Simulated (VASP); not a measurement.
# Relaxed cell of ZrGeSe: a test of cutoff and mesh, part 2 of 2

Aim: test the relaxed volume of ZrGeSe against cutoff and mesh. The starting structure is a measured crystal structure from the Crystallography Open Database. The first relaxation on each setting starts from this cell expanded by 3 % in volume.

VASP 6.6.1.

Results so far: reference 18.69 Å³ an atom; a cutoff of 310 eV 18.63 Å³ an atom; a 4×4×2 mesh 18.71 Å³ an atom.

## Step 5: Relaxation with a cutoff of 600 eV

Level of this step: PBEsol; plane waves and PAW (Zr_sv, Se, Ge_d) (VASP).

Against step 2 the input has ENCUT = 600. This run starts from the cell of an earlier relaxation, which isn't shown; the restart sets up the plane waves anew.

File INCAR:

```
SYSTEM = ZrGeSe
PREC = Accurate
ENCUT = 600
EDIFF = 1E-06
NELM = 100
ISMEAR = 0
SIGMA = 0.05
LREAL = .FALSE.
ALGO = Normal
GGA = PS
NBANDS = 39
LASPH = .TRUE.
LORBIT = 11
LWAVE = .FALSE.
LCHARG = .FALSE.
KPAR = 8
IBRION = 2
NSW = 50
ISIF = 3
EDIFFG = -0.006
```

File POSCAR:

```
ZrGeSe
1.0
    3.6818024266      0.0000000000      0.0000000000
    0.0000000000      3.6818024266      0.0000000000
    0.0000000000      0.0000000000      8.2792483140
Zr Se Ge
2 2 2
Direct
    0.5000000000      0.0000000000      0.7371296828
    0.0000000000      0.5000000000      0.2628703172
    0.5000000000      0.0000000000      0.3799671731
    0.0000000000      0.5000000000      0.6200328269
    0.5000000000      0.5000000000      0.0000000000
    0.0000000000      0.0000000000      0.0000000000
```

File KPOINTS:

```
Automatic mesh
0
Gamma
8 8 4
0 0 0
```

The projector-augmented-wave data sets are Zr_sv, Se and Ge_d (PBE family, release 64).

Command:

```sh
$ mpirun -np 8 vasp_std
```

Log:

```text
[... set-up lines as in an earlier step ...]
 entering main loop
       N       E                     dE             d eps       ncg     rms          rms(c)
DAV:   1     0.821073841161E+03    0.82107E+03   -0.33062E+04  4420   0.361E+03
DAV:   2     0.103331581441E+03   -0.71774E+03   -0.68932E+03  3638   0.102E+03
DAV:   3    -0.325435006862E+02   -0.13588E+03   -0.13065E+03  4488   0.234E+02
DAV:   4    -0.442974681762E+02   -0.11754E+02   -0.11579E+02  5020   0.688E+01
[...]
DAV:  12    -0.425637632052E+02   -0.12997E-05   -0.21211E-05  5246   0.444E-02    0.769E-03
DAV:  13    -0.425637619467E+02    0.12586E-05   -0.26533E-06  3151   0.111E-02    0.207E-03
DAV:  14    -0.425637618472E+02    0.99441E-07   -0.39789E-07  2658   0.537E-03
   1 F= -.42563762E+02 E0= -.42563556E+02  d E =-.425638E+02
[...]
reached required accuracy - stopping structural energy minimisation
```

It took 51 s on 8 MPI ranks of AMD EPYC 7R43, shared host; peak memory 3.1 GiB.

Parts of OUTCAR (step 5):

```text
  Total        0.0029133      0.0029133     -0.0106091      0.0000000      0.0000000     -0.0000000
  in kB        0.0415901      0.0415901     -0.1514527      0.0000000      0.0000000     -0.0000000
  external PRESSURE =      -0.0227575 kB  Pullay stress =       0.0000000 kB

 POSITION                                       TOTAL-FORCE (eV/Angst)
 -----------------------------------------------------------------------------------
      1.84090      0.00000      6.10288         0.000000      0.000000     -0.000113
      0.00000      1.84090      2.17637        -0.000000      0.000000      0.000113
      1.84090      0.00000      3.14584        -0.000000      0.000000     -0.003723
      0.00000      1.84090      5.13341        -0.000000      0.000000      0.003723
      1.84090      1.84090      0.00000         0.000000     -0.000000      0.000000
      0.00000      0.00000      0.00000        -0.000000      0.000000      0.000000
 -----------------------------------------------------------------------------------
    total drift:                                0.000000      0.000000      0.000000

  FREE ENERGIE OF THE ION-ELECTRON SYSTEM (eV)
  ---------------------------------------------------
  free  energy   TOTEN  =       -42.5637618472 eV

  energy  without entropy=      -42.5633507578  energy(sigma->0) =      -42.56355630

[... 2 parts as in an earlier step ...]

[... 2 further parts left out ...]
[key lines of the parts left out:]
E-fermi :   8.7146
```

With a cutoff of 600 eV the cell ends at 18.705 Å³ an atom, +0.09 % from the reference.

## Step 6: Relaxation with a 10×10×6 mesh

Against step 2 the input has a 10×10×6 mesh. This run starts from the cell of an earlier relaxation, which isn't shown; the restart sets up the plane waves anew.

Edit INCAR of step 5 so:

```diff
@@ -2,3 +2,3 @@
 PREC = Accurate
-ENCUT = 600
+ENCUT = 450
 EDIFF = 1E-06
```

File POSCAR:

```
ZrGeSe
1.0
    3.6814457183      0.0000000000      0.0000000000
    0.0000000000      3.6814457183      0.0000000000
    0.0000000000      0.0000000000      8.2691912472
Zr Se Ge
2 2 2
Direct
    0.5000000000      0.0000000000      0.7369578011
    0.0000000000      0.5000000000      0.2630421989
    0.5000000000      0.0000000000      0.3800033154
    0.0000000000      0.5000000000      0.6199966846
    0.5000000000      0.5000000000      0.0000000000
    0.0000000000      0.0000000000      0.0000000000
```

File KPOINTS:

```
Automatic mesh
0
Gamma
10 10 6
0 0 0
```

Command:

```sh
$ mpirun -np 8 vasp_std
```

Log:

```text
[... set-up lines as in an earlier step ...]
 entering main loop
       N       E                     dE             d eps       ncg     rms          rms(c)
DAV:   1     0.720462796843E+03    0.72046E+03   -0.28147E+04  8190   0.306E+03
DAV:   2     0.820522618125E+02   -0.63841E+03   -0.61343E+03  6776   0.879E+02
DAV:   3    -0.351939029394E+02   -0.11725E+03   -0.11322E+03  8836   0.207E+02
DAV:   4    -0.445394218958E+02   -0.93455E+01   -0.92490E+01  9248   0.596E+01
[...]
DAV:  12    -0.425557775401E+02   -0.10943E-05   -0.20153E-05  9748   0.416E-02    0.750E-03
DAV:  13    -0.425557763909E+02    0.11492E-05   -0.29681E-06  6038   0.121E-02    0.186E-03
DAV:  14    -0.425557762713E+02    0.11965E-06   -0.41989E-07  4907   0.536E-03
   1 F= -.42555776E+02 E0= -.42555144E+02  d E =-.425558E+02
[...]
reached required accuracy - stopping structural energy minimisation
```

Run time: 56 s. Hardware: 8 MPI ranks; peak memory 2.9 GiB.

OUTCAR, selected parts (step 6):

```text
  Total        0.0181244      0.0181244      0.0197586      0.0000000      0.0000000      0.0000000
  in kB        0.2591042      0.2591042      0.2824658      0.0000000      0.0000000      0.0000000
  external PRESSURE =       0.2668914 kB  Pullay stress =       0.0000000 kB

 POSITION                                       TOTAL-FORCE (eV/Angst)
 -----------------------------------------------------------------------------------
      1.84072      0.00000      6.09404         0.000000     -0.000000      0.002949
      0.00000      1.84072      2.17515         0.000000      0.000000     -0.002949
      1.84072      0.00000      3.14232         0.000000      0.000000      0.005329
      0.00000      1.84072      5.12687         0.000000      0.000000     -0.005329
      1.84072      1.84072      0.00000        -0.000000      0.000000      0.000000
      0.00000      0.00000      0.00000         0.000000     -0.000000      0.000000
 -----------------------------------------------------------------------------------
    total drift:                                0.000000      0.000000      0.000000

  FREE ENERGIE OF THE ION-ELECTRON SYSTEM (eV)
  ---------------------------------------------------
  free  energy   TOTEN  =       -42.5557762713 eV

  energy  without entropy=      -42.5545118064  energy(sigma->0) =      -42.55514404

[... 1 part as in an earlier step ...]

[... 3 further parts left out ...]
[key lines of the parts left out:]
E-fermi :   8.7418
```

With a 10×10×6 mesh the cell ends at 18.679 Å³ an atom, -0.05 % from the reference.

## Step 7: Comparison

```
               run  volume (Å³/atom)  change (%)  pressure left (GPa)  core minutes
         reference            18.688           -                -0.01          25.5
a cutoff of 310 eV            18.626       -0.33                  0.0          22.9
      a 4×4×2 mesh            18.707         0.1                 0.01          9.52
a cutoff of 600 eV            18.705        0.09                  0.0          36.4
    a 10×10×6 mesh            18.679       -0.05                 0.03          44.1
```

Core minutes are wall time times ranks, summed over the relaxations behind a row (those for a bulk modulus apart), on shared hosts.

## Step 8: Results

```yaml
volume_of_the_reference: 18.69 Å³/atom
volume_against_the_reference_a_cutoff_of_310_ev: -0.33 %
volume_against_the_reference_a_4x4x2_mesh: +0.10 %
volume_against_the_reference_a_cutoff_of_600_ev: +0.09 %
volume_against_the_reference_a_10x10x6_mesh: -0.05 %
```

**Reading.** The volume moves most with a cutoff of 310 eV: -0.33 % against the reference (450 eV, 8×8×4 mesh). On finer settings it changes by +0.09 % with a cutoff of 600 eV and -0.05 % with a 10×10×6 mesh. The axes move most with a 4×4×2 mesh: a by +0.6 % and c by -1.1 %, which partly cancels in the volume. The relaxations stop with up to 0.03 GPa left, which at a bulk modulus of 50 GPa, to name a scale, is 0.05 % of the volume, and more along a soft axis. A cell that shrinks at the lower cutoff is the usual mark of Pulay stress, the error that a plane-wave basis makes when it is kept while the volume changes. Further runs on this material are not shown.

[Lines on the potential files, build, host, timing and source positions are cut from VASP's logs without a mark.]

[Logs are printed without paths, hosts, clocks, repeated set-up lines and the standing remarks that a program may print on its own settings, such as how far it seeks lower states.]

[Hosts, paths, dates, database ids (printed as entryN), source tags and the programs' standing remarks are cut or masked in the printed files.]
